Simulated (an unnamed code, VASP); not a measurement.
# Te2Pt (Moncheite) in two plane-wave programs, part 2 of 2

Wanted: the spread between two codes on one cell, functional and k mesh. The cell is taken from a series of runs on this material, whose earlier steps may have relaxed, scaled, displaced or heated it; both programs get it as it stands.

VASP 6.6.1 and the unnamed code.

So far: The starting structure; VASP: relaxation of cell and atoms, PBE, pair 1; the unnamed code: relaxation of cell and atoms, PBE, pair 1; Differences.

## (5) VASP: relaxation of cell and atoms, PBE, pair 2

Level of this step: PBE; plane waves and PAW (Te, Pt) (VASP).

The relaxed volume is the usual yardstick between codes: in a stiff, nearly cubic crystal its relative difference is about their pressure difference at one cell divided by the bulk modulus.

Contents of INCAR:

```
SYSTEM = Te2Pt
PREC = Accurate
ENCUT = 500
EDIFF = 1E-07
NELM = 120
ISMEAR = 1
SIGMA = 0.2
LREAL = .FALSE.
ALGO = Normal
GGA = PE
NBANDS = 17
LASPH = .TRUE.
LORBIT = 11
LWAVE = .FALSE.
LCHARG = .FALSE.
ISIF = 3
IBRION = 2
NSW = 80
EDIFFG = -0.005
GGA_COMPAT = .FALSE.
NELMIN = 4
KPAR = 2
```

Contents of POSCAR:

```
Te2Pt
1.0
    4.0911500000      0.0000000000      0.0000000000
   -2.0455750000      3.5430400000      0.0000000000
    0.0000000000      0.0000000000      5.3549340000
Te Pt
2 1
Direct
    0.3333332393      0.6666664785      0.2542929567
    0.6666666196      0.3333332393      0.7457070433
    0.0000000000      0.0000000000      0.0000000000
```

Contents of KPOINTS:

```
Automatic mesh
0
Gamma
9 9 6
0 0 0
```

The projector-augmented-wave data sets are Te and Pt (PBE family, release 64).

Command:

```sh
> mpirun -np 2 vasp_std
```

Numbers of over 12 decimals in the logs are rounded to 6 here.

What it wrote:

```text
[... set-up lines as in an earlier step ...]
 entering main loop
       N       E                     dE             d eps       ncg     rms          rms(c)
DAV:   1     0.101769084604E+03    0.10177E+03   -0.89877E+03  2132   0.105E+03
DAV:   2    -0.961791249601E+01   -0.11139E+03   -0.10801E+03  2691   0.195E+02
DAV:   3    -0.139002648698E+02   -0.42824E+01   -0.42409E+01  2489   0.395E+01
DAV:   4    -0.139591766708E+02   -0.58912E-01   -0.58850E-01  2954   0.495E+00
[...]
DAV:  13    -0.135727023903E+02   -0.36062E-06   -0.59460E-06  2180   0.164E-02    0.707E-03
DAV:  14    -0.135727017265E+02    0.66385E-06   -0.19074E-06  2628   0.107E-02    0.132E-03
DAV:  15    -0.135727017843E+02   -0.57852E-07   -0.14964E-07  1714   0.251E-03
   1 F= -.13572702E+02 E0= -.13572416E+02  d E =-.135727E+02
[... from here on, the cycles between the ionic steps are left out ...]
   2 F= -.13572633E+02 E0= -.13572350E+02  d E =0.691156E-04
   3 F= -.13572808E+02 E0= -.13572523E+02  d E =-.106230E-03
   4 F= -.13572808E+02 E0= -.13572523E+02  d E =-.106129E-03
   5 F= -.13572808E+02 E0= -.13572523E+02  d E =-.106199E-03
   6 F= -.13572820E+02 E0= -.13572538E+02  d E =-.115180E-04
   7 F= -.13572845E+02 E0= -.13572573E+02  d E =-.370279E-04
   8 F= -.13572847E+02 E0= -.13572594E+02  d E =-.387700E-04
[...]
reached required accuracy - stopping structural energy minimisation
```

Parts of OUTCAR (step 5):

```text
  Total       -0.0047724     -0.0047724      0.0004887      0.0000000      0.0000000      0.0000000
  in kB       -0.0989457     -0.0989458      0.0101325      0.0000000      0.0000000      0.0000000
  external PRESSURE =      -0.0625863 kB  Pullay stress =       0.0000000 kB

 POSITION                                       TOTAL-FORCE (eV/Angst)
 -----------------------------------------------------------------------------------
      0.00000      2.36090      1.36072        -0.000000      0.000000     -0.001687
      2.04460      1.18045      3.97568         0.000000     -0.000000      0.001687
      2.04460      3.54135      0.00000        -0.000000      0.000000      0.000000
 -----------------------------------------------------------------------------------
    total drift:                               -0.000000      0.000253     -0.000000

  FREE ENERGIE OF THE ION-ELECTRON SYSTEM (eV)
  ---------------------------------------------------
  free  energy   TOTEN  =       -13.5728467532 eV

  energy  without entropy=      -13.5720871152  energy(sigma->0) =      -13.57259354

[... 2 parts as in an earlier step ...]

[... 2 further parts left out ...]
[key lines of the parts left out:]
E-fermi :   7.9532
```

## (6) the unnamed code: relaxation of cell and atoms, PBE, pair 2

The same cell, functional, mesh and smearing now go to the unnamed code, which takes its cutoff from its data sets.

The cell is taken from a series of runs on this material, whose earlier steps may have relaxed, scaled, displaced or heated it; both programs get it as it stands.

Contents of input.yaml:

```yaml
crystal:
  lattice:
    - [4.0911496384, 0.0, 0.0]
    - [-2.0455748192, 3.5430395175, 0.0]
    - [0.0, 0.0, 5.3549342008]
  atoms:
    - { symbol: Te, position: [0.3333333333, 0.6666666667, 0.2542929097] }
    - { symbol: Te, position: [0.6666666667, 0.3333333333, 0.7457070903] }
    - { symbol: Pt, position: [0.0, 0.0, 0.0] }
kpoints:
  mp_grid: { grid: [9, 9, 6] }
hamiltonian:
  xc: pbe
  pseudopotentials: { kind: nc, accuracy: standard }
scf:
  occupations: { method: methfessel_paxton, width: 0.2 }
output:
  forces: true
  stress: true
  eigenvalues: true
relax:
  adjacent_minimum: "off"
  f_tol: 0.001
  max_steps: 60
  cell: { stress_tol: 0.01 }
```

Command:

```sh
> dft run input.yaml --threads 16 --pin off --max-ram 92160MiB --backend cuda --events-out ev --progress --plain --runs-dir out --max-vram 78GiB
```

What it wrote:

```text
[...]
Crystal: 3 atoms, lattice volume = 77.620 Å³
Basis set: ecut = 1142.878222 eV, 6881 PW (Γ), exchange–correlation on 96×96×120 points (8 copies of the dense FFT grid, shifted against one another)
Bands: 30, of which v1, the nominal top of the filled ones, is band 25 counted from 1 (24 counted from 0)
Symmetry: 12 space group operations
[...]
--- Relaxed structure (6 steps of the walk, 5 accepted, 2 SCFs on fresh bases) ---
[...]
cell:  # Å, volume = 77.4097 Å³
    - [4.091357, 0, -1.4495249610821447e-18]
    - [-2.045678, 3.543219, 7.247624805410624e-19]
    - [-1.8972932977561086e-18, 0, 5.339863]
  atoms:
    - { symbol: Te, position: [0.333333, 0.666667, 0.254706] }
    - { symbol: Te, position: [0.666667, 0.333333, 0.745294] }
    - { symbol: Pt, position: [0, 0, 0] }
[key lines of the parts left out:]
SCF converged after 5 iterations
Free energy (F): -9257.489026 eV
Fermi energy:    13.034119 eV
P = ⅓ Tr σ = -0.0010 GPa (-0.010 kbar)
```

Run time: 5.8 s. Hardware: 1 × NVIDIA GB200 (shared by up to 2 runs) with 16 threads of Arm Neoverse V2, shared host; peak memory 1.1 GiB.

## (7) Comparison

What differs besides the data sets and the points named for the pairs above, as far as they apply: the data sets hold 50 valence electrons in the unnamed code (on norm-conserving files, of PseudoDojo where its log says so) and 22 in VASP; the cutoff is 1142.88 eV in the unnamed code and 500 eV in VASP. Total energies have different zeros and are not compared.

Both answers:

| quantity | unnamed code | VASP | difference |
| --- | --- | --- | --- |
| volume (Å³) | 77.41 | 77.28 | +0.17 % |
| edge a after relaxation, in the typed setting (Å) | 4.091 | 4.089 | +0.05 % |
| edge c after relaxation, in the typed setting (Å) | 5.340 | 5.336 | +0.07 % |

VASP's last cycles still show a density residual of 3e-03, so its state may not be settled.

## (8) Outcome

```yaml
difference_in_volume_relaxation_of_cell_and_atoms_pbe_pair_1: 0.39 %
difference_in_volume_relaxation_of_cell_and_atoms_pbe_pair_2: 0.17 %
```

**Reading.** The difference in volume is 0.39 % (relaxation of cell and atoms, PBE, pair 1), within the 1.2 % picked in this series as the mark of a large difference, as far as the stopping tolerances let one tell. The data sets hold unlike numbers of valence electrons (50 in the unnamed code and 22 in VASP), so part of the differences may come from the potentials. 2 further pairs of this series are not shown here. Such differences can come from data sets, numerical settings and the points named under the comparisons, not from the functional's error against experiment.

[Lines on the potential files, build, host, timing and source positions are cut from VASP's logs without a mark.]

[Logs are printed without paths, hosts, clocks, repeated set-up lines and the standing remarks that a program may print on its own settings, such as how far it seeks lower states.]

[Hosts, paths, dates, database ids (printed as entryN), source tags and the programs' standing remarks are cut or masked in the printed files.]

[VASP runs that did not converge can be left out without a line of their own.]
